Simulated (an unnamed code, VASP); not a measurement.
**FeSe2 (Ferroselite): VASP beside the unnamed code**

One calculation is typed for both programs; each brings its own data sets and cutoff. How far apart do they land?

Program: the unnamed code. Level of theory: plane waves, with VASP 6.6.1 beside it; single point at PBEsol. Results are calculated unless marked as measured.

The database entry behind the starting cell differs from later determinations by our own check (old inner coordinates), so it need not match the best structure at ambient conditions.

### Step 1. The starting structure

It takes space group Pnnm (No. 58, orthorhombic). Conventional cell: a = 4.800 Å, b = 5.782 Å, c = 3.583 Å, α = 90.00°, β = 90.00°, γ = 90.00°. Fe has 6 Se at 2.37 to 2.38 Å nearest. Nearest to Se lie 3 Fe at 2.37 to 2.38 Å and 1 Se at 2.54 Å. Farther neighbours and most contacts between anions are not listed.

### Step 2. The unnamed code: single point, PBEsol

The unnamed code runs on its default PAW (the set named soft_2) files.

With cell and atoms fixed, the geometry can't cause a difference; cores, projectors, grids and the points listed under the comparison can.

input.yaml reads:

```yaml
crystal:
  lattice:
    - [4.8002, 0.0, 0.0]
    - [0.0, 11.5646, 0.0]
    - [0.0, 0.0, 3.5834]
  atoms:
    - { symbol: Fe, position: [0.5, 0.25, 0.5], spin: 3.0 }
    - { symbol: Fe, position: [0.5, 0.75, 0.5], spin: -3.0 }
    - { symbol: Fe, position: [0.0, 0.0, 0.0], spin: 3.0 }
    - { symbol: Fe, position: [0.0, 0.5, 0.0], spin: -3.0 }
    - { symbol: Se, position: [0.2873, 0.43505, 0.5] }
    - { symbol: Se, position: [0.2873, 0.93505, 0.5] }
    - { symbol: Se, position: [0.7127, 0.06495, 0.5] }
    - { symbol: Se, position: [0.7127, 0.56495, 0.5] }
    - { symbol: Se, position: [0.7873, 0.31495, 0.0] }
    - { symbol: Se, position: [0.7873, 0.81495, 0.0] }
    - { symbol: Se, position: [0.2127, 0.18505, 0.0] }
    - { symbol: Se, position: [0.2127, 0.68505, 0.0] }
hamiltonian:
  xc: pbesol
  pseudopotentials: { kind: paw }
magnetization:
  spin_polarized: true
kpoints:
  mp_grid: { grid: [3, 2, 4] }
scf:
  occupations: { method: gaussian, width: 0.05 }
  n_extra_bands: 15
output:
  forces: true
  stress: true
  eigenvalues: true
  write_density: true
  write_potential: true
  elf: true
  volumetric_format: npy
```

On the command line:

```sh
$ dft run input.yaml --threads 4 --pin off --max-ram 9216MiB --backend cpu --events-out ev --progress --plain --runs-dir out
```

Numbers of over 12 decimals in the logs are rounded to 6 here.

What it wrote:

```text
scf.n_extra_bands = 15 over 96 filled bands (N_el = 192.0): the run solves 111 bands
Engine: dft, aarch64-unknown-linux-gnu
Pseudopotentials: kind: paw
Pseudopotential: Fe, paw, valence charge 16, recommended cutoff 420 eV (normal), Fe.paw
Pseudopotential: Se, paw, valence charge 16, recommended cutoff 420 eV (normal), Se.paw
Functional definition: PBEsol
  exchange = pbesol_x
  correlation = pbesol_c
Crystal: 12 atoms, lattice volume = 198.923 Å³
Basis set: ecut = 420 eV, 3829 PW (Γ), exchange–correlation on 72×160×48 points (8 copies of the dense FFT grid, shifted against one another)
Bands: 111, of which v1, the nominal top of the filled ones, is band 96 counted from 1 (95 counted from 0)
Symmetry: 4 space group operations
Space group: Pmn21 (ITA 31), of the structure as read, at distance tolerance 5.8e-5 Å
Magnetic group: BNS 31.129 (UNI 227), of the structure as read, at distance tolerance 5.8e-5 Å
k-points: 12 of 24 (time reversal used)
Non-local potential: Fe, projectors of the file, l = 0: 3, l = 1: 2, l = 2: 3, l = 3: 1
Non-local potential: Se, projectors of the file, l = 0: 2, l = 1: 2, l = 2: 3, l = 3: 1
PAW form: soft (Blöchl's): semilocal exchange-correlation on the pseudo side does not see the compensation charge
PAW frozen core: Fe, regenerated for the run's functional, and the local potential with it (the file was generated under x = pbe(κ = 0.804, μ = 0.219515), c = pbe(β = 0.066725))
PAW frozen core: Se, regenerated for the run's functional, and the local potential with it (the file was generated under x = pbe(κ = 0.804, μ = 0.219515), c = pbe(β = 0.066725))
PAW one-centre angular grid: Fe, 590 points (default); XC on 64 Gauss nodes
PAW one-centre angular grid: Se, 590 points (default); XC on 64 Gauss nodes
Initial density: superposition of atomic densities (chi_scale 0.1, normalization cell, long waves kept (reshape's long-wave potential 0.00 eV rms))
Starting moments: Σ|m| = 12 μB on 4 of 12 sites
Starting magnetic order: antiferromagnet; a translation exchanges its spin sublattices: spin-degenerate at every k-point
Initial wavefunctions: pseudopotential atomic-orbital guess
Functional: x = pbesol(κ = 0.804, μ = 0.123457), c = pbesol(β = 0.046)
SCF iter   1: F=—  HF=-61190.862214 eV  |F-HF|=—  |Δ(HF+E_count)|=         —  Δρ=1.40e-1 (↑1.40e-1 ↓1.40e-1)  dr2=2.45e1  dr2_m=3.19e1  M=0.000 μB ∫|m|=2.470 μB  β_m=0.30  ethr=3.10e-3  ⟨swp⟩=5.6  Hψ=4188  notcnv=0  defer=14
Mixer restart at iter 1: flushing history
preconditioner: auto → Resta (q_TF=auto, 2.712 Å⁻¹)  ε∞=10.5  [insulator: Δε(μ)=0.070 eV  Ē_g=7.650 eV  σ=0.050 eV  W_gap=0.68  n_scr=66 (ndim 8)  ℏωp=23.5 eV  f_vac=0.000  D(μ)=2.47/eV (n_scr^D=10)  ε∞_Penn≈10.5]
spin=Collinear: Resta preconditioning applied to the charge; magnetization (m = ρ↑ − ρ↓) channel mixes plain (no charge-response kernel on spin).
SCF iter   2: F=—  HF=-61194.969456 eV  |F-HF|=—  |Δ(HF+E_count)|=    4.11e0  Δρ=1.05e-1 (↑1.05e-1 ↓1.05e-1)  dr2=9.19e0  dr2_m=1.86e1  M=0.000 μB ∫|m|=1.844 μB  β_m=0.65  ethr=3.10e-3  ⟨swp⟩=3.0  Hψ=2022  notcnv=0  defer=102
SCF iter   3: F=—  HF=-61196.907092 eV  |F-HF|=—  |Δ(HF+E_count)|=    1.94e0  Δρ=4.99e-2 (↑4.99e-2 ↓4.99e-2)  dr2=1.74e1  dr2_m=2.77e-1  M=0.000 μB ∫|m|=0.526 μB  β_m=0.53  ethr=3.10e-3  ⟨swp⟩=3.0  Hψ=2734  notcnv=0  defer=102
SCF iter   4: F=—  HF=-61194.055590 eV  |F-HF|=—  |Δ(HF+E_count)|=    2.85e0  Δρ=9.23e-3 (↑9.23e-3 ↓9.23e-3)  dr2=2.98e-1  dr2_m=1.93e-2  M=0.000 μB ∫|m|=0.114 μB  β_m=0.76  ethr=3.10e-3  ⟨swp⟩=3.2  Hψ=2763  notcnv=0  defer=103
SCF iter   5: F=—  HF=-61194.375244 eV  |F-HF|=—  |Δ(HF+E_count)|=   3.20e-1  Δρ=5.46e-3 (↑5.46e-3 ↓5.46e-3)  dr2=1.69e-1  dr2_m=2.67e-3  M=0.000 μB ∫|m|=0.078 μB  β_m=0.88  ethr=1.55e-4  ⟨swp⟩=3.0  Hψ=1877  notcnv=0  defer=107
SCF iter   6: F=—  HF=-61194.423398 eV  |F-HF|=—  |Δ(HF+E_count)|=   4.82e-2  Δρ=2.48e-3 (↑2.48e-3 ↓2.48e-3)  dr2=4.42e-2  dr2_m=2.69e-4  M=0.000 μB ∫|m|=0.022 μB  β_m=0.85  ethr=8.79e-5  ⟨swp⟩=2.6  Hψ=2134  notcnv=0  defer=107
SCF iter   7: F=—  HF=-61194.421542 eV  |F-HF|=—  |Δ(HF+E_count)|=   1.86e-3  Δρ=3.04e-4 (↑3.04e-4 ↓3.04e-4)  dr2=9.03e-4  dr2_m=1.51e-5  M=0.000 μB ∫|m|=0.007 μB  β_m=0.82  ethr=2.30e-5  ⟨swp⟩=3.0  Hψ=2558  notcnv=0  defer=107
SCF iter   8: F=—  HF=-61194.421455 eV  |F-HF|=—  |Δ(HF+E_count)|=   8.69e-5  Δρ=2.73e-4 (↑2.73e-4 ↓2.73e-4)  dr2=5.69e-4  dr2_m=2.13e-6  M=0.000 μB ∫|m|=0.003 μB  β_m=0.91  ethr=4.70e-7  ⟨swp⟩=2.0  Hψ=2326  notcnv=0  defer=107
SCF iter   9: F=—  HF=-61194.421447 eV  |F-HF|=—  |Δ(HF+E_count)|=   8.30e-6  Δρ=6.43e-5 (↑6.43e-5 ↓6.43e-5)  dr2=3.32e-5  dr2_m=1.97e-7  M=0.000 μB ∫|m|=0.000 μB  β_m=0.94  ethr=2.96e-7  ⟨swp⟩=2.0  Hψ=1475  notcnv=0  defer=107
SCF iter  10: F=—  HF=-61194.421443 eV  |F-HF|=—  |Δ(HF+E_count)|=   3.50e-6  Δρ=1.80e-5 (↑1.80e-5 ↓1.80e-5)  dr2=2.51e-6  dr2_m=1.20e-7  M=0.000 μB ∫|m|=0.000 μB  β_m=0.97  ethr=1.73e-8  ⟨swp⟩=2.0  Hψ=1634  notcnv=0  defer=107
SCF iter  11: F=—  HF=-61194.421444 eV  |F-HF|=—  |Δ(HF+E_count)|=   2.47e-7  Δρ=5.47e-6 (↑5.47e-6 ↓5.47e-6)  dr2=3.14e-7  dr2_m=7.99e-10  M=0.000 μB ∫|m|=0.000 μB  β_m=0.80  ethr=1.31e-9  ⟨swp⟩=2.0  Hψ=2292  notcnv=0  defer=107
SCF iter  12: F=—  HF=-61194.421444 eV  |F-HF|=—  |Δ(HF+E_count)|=   1.02e-7  Δρ=3.59e-6 (↑3.59e-6 ↓3.59e-6)  dr2=1.12e-7  dr2_m=5.82e-10  M=0.000 μB ∫|m|=0.000 μB  β_m=0.81  ethr=1.63e-10  ⟨swp⟩=2.1  Hψ=2204  notcnv=0  defer=107
SCF iter  13: F=—  HF=-61194.421443 eV  |F-HF|=—  |Δ(HF+E_count)|=   6.85e-9  Δρ=8.35e-7 (↑8.35e-7 ↓8.35e-7)  dr2=6.48e-9  dr2_m=3.34e-11  M=0.000 μB ∫|m|=0.000 μB  β_m=0.90  ethr=5.81e-11  ⟨swp⟩=2.0  Hψ=1687  notcnv=0  defer=107
SCF iter  14: F=-61194.421443 eV  HF=-61194.421443 eV  |F-HF|=9.82e-10  |Δ(HF+E_count)|=  8.29e-10  Δρ=3.70e-7 (↑3.70e-7 ↓3.70e-7)  dr2=1.10e-9  dr2_m=3.12e-12  M=0.000 μB ∫|m|=0.000 μB  ethr=3.38e-12  ⟨swp⟩=12.1  Hψ=8615  notcnv=0
SCF 1 converged in 14 iterations: F = -61194.421443 eV  dr2 = 1.10e-9
  greatest PAW one-centre occupation: 1.000 electrons in one spin orbital (limit 2), on the Fe atom at site 3 (counted from 0), in its partial waves of l = 1
WARN: the starting moments were not kept: the SCF closed with an absolute magnetisation of 4.7e-6 μB, where they sum to 12 μB in size (4 sites). That is at most 0.1 of that sum. Measured as dr2_m measures the in/out step, that magnetisation stands 4.8e-12 eV from none, at or under the dr2_threshold of 1.0e-7 eV: it is no larger than a step whose dr2_m would equal this threshold. The system may hold no moment; this SC [...]
SCF converged after 14 iterations
Magnetization: 0.0000 μB (96.0000 up, 96.0000 down)
Absolute magnetization: 0.0000 μB (∫|ρ↑−ρ↓|, with the PAW one-centre terms)
Spin contamination: 0.0000 ħ² per cell (⟨S²⟩ above its minimum at these occupations)
Per-site moments (μB) at R_I (Å): [(7.95738242401115e-7, 0.978084), (-7.957382424011149e-7, 0.978084), (7.95738242729049e-7, 0.978084), (-7.95738242729049e-7, 0.978084), (6.173106231039023e-8, 0.978084), (-6.173106231039019e-8, 0.978084), (-9.804367373779199e-8, 0.978084), (9.80436737377921e-8, 0.978084), (-6.173106213214726e-8, 0.978084), (6.173106213214741e-8, 0.978084), (-9.804367369689028e-8, 0.978084), (9.804367369689034e-8, 0.978084)]
Free energy (F): -61194.421443 eV
Harris-Foulkes:  -61194.421443 eV  (|F-HF|=9.82e-10)
Internal energy: -61194.421440 eV  (E = F + TS)
E sigma→0 (E₀):  -61194.421442 eV
Entropy (-TS):   -0.000004 eV (-0.000 meV/atom)
Fermi energy:    13.634640 eV
--- Per-component energies (eV) ---
  E_band       = -3647.489844
  E_kinetic    = 2371.480787
  E_local      = -26745.745653  (includes V_loc(G=0)·N_el)
  E_nonlocal   = -3859.395171
  E_hartree    = 12721.408957
  E_xc         = -1301.474258
  E_vxc        = -1399.646861  (∫ρ·V_xc dr)
  E_paw        = -20287.265997  (= ΣΔE_a)
  E_vpaw       = 542.996450  (= ΣTr[D̂ρ^β])
  E_aug_tail   = -0.001173  (compensation charges beyond the density's cutoff)
  E_ewald      = -24102.213342
  E_core_change = 8.784410  (= ΣΔE_core)
  E_smearing   = -0.000004  (= −TS)
  E_closure    = -0.000000  (closes the sum)
  Σ components = -61194.421443   (vs F -61194.421443, Δ=0.00e0)
--- Forces (eV/Å), atoms counted from 1 ---
  atom   1  Fe     0.00000000     0.00000006     0.00000000
  atom   2  Fe     0.00000000     0.00000006     0.00000000
  atom   3  Fe     0.00000000    -0.00000006     0.00000000
  atom   4  Fe     0.00000000    -0.00000006     0.00000000
  atom   5  Se    -0.38220421    -0.16701357     0.00000000
  atom   6  Se    -0.38220421    -0.16701357     0.00000000
  atom   7  Se     0.38220423     0.16701360     0.00000000
  atom   8  Se     0.38220423     0.16701360     0.00000000
  atom   9  Se    -0.38220421     0.16701357     0.00000000
  atom  10  Se    -0.38220421     0.16701357     0.00000000
  atom  11  Se     0.38220423    -0.16701360     0.00000000
  atom  12  Se     0.38220423    -0.16701360     0.00000000
  max |Σ_I F_I| component: 9.80e-8 eV/Å
--- Stress (GPa, compression-positive) ---
       -5.433322       0.000000       0.000000
        0.000000      -5.902203       0.000000
        0.000000       0.000000      -5.431980
  P = ⅓ Tr σ = -5.5892 GPa (-55.892 kbar)
--- Band table (eV; the first three rows and the last of 24) ---
  k-point 0 ↑: bands = [... 92 lower, 12.6764, 13.0012, 13.1092, 13.1092, 14.1866, 14.1866, 14.3051, 14.6415, ... 11 higher]
  k-point 1 ↑: bands = [... 92 lower, 13.2426, 13.3245, 13.3245, 13.3333, 14.3138, 14.3138, 14.5200, 14.5890, ... 11 higher]
  k-point 2 ↑: bands = [... 92 lower, 12.9706, 12.9706, 12.9913, 12.9913, 13.7680, 13.7680, 14.4429, 14.4429, ... 11 higher]
  k-point 11 ↓: bands = [... 92 lower, 13.0050, 13.0050, 13.0074, 13.0074, 14.0567, 14.0567, 14.6477, 14.6477, ... 11 higher]
```

Run time: 54 s. Hardware: 4 threads of Arm Neoverse V1, shared host; peak memory 1 GiB.

The column dr2 measures how far the density is from self-consistency, as an energy; F and HF (Harris–Foulkes) agree once it is small.

The run ends at a pressure of -5.59 GPa, with forces up to 0.42 eV/Å.

[end of part 1 of 2]

[Lines on the potential files, build, host, timing and source positions are cut from VASP's logs without a mark.]

[Logs are printed without paths, hosts, clocks, repeated set-up lines and the standing remarks that a program may print on its own settings, such as how far it seeks lower states.]

[Hosts, paths, dates, database ids (printed as entryN), source tags and the programs' standing remarks are cut or masked in the printed files.]
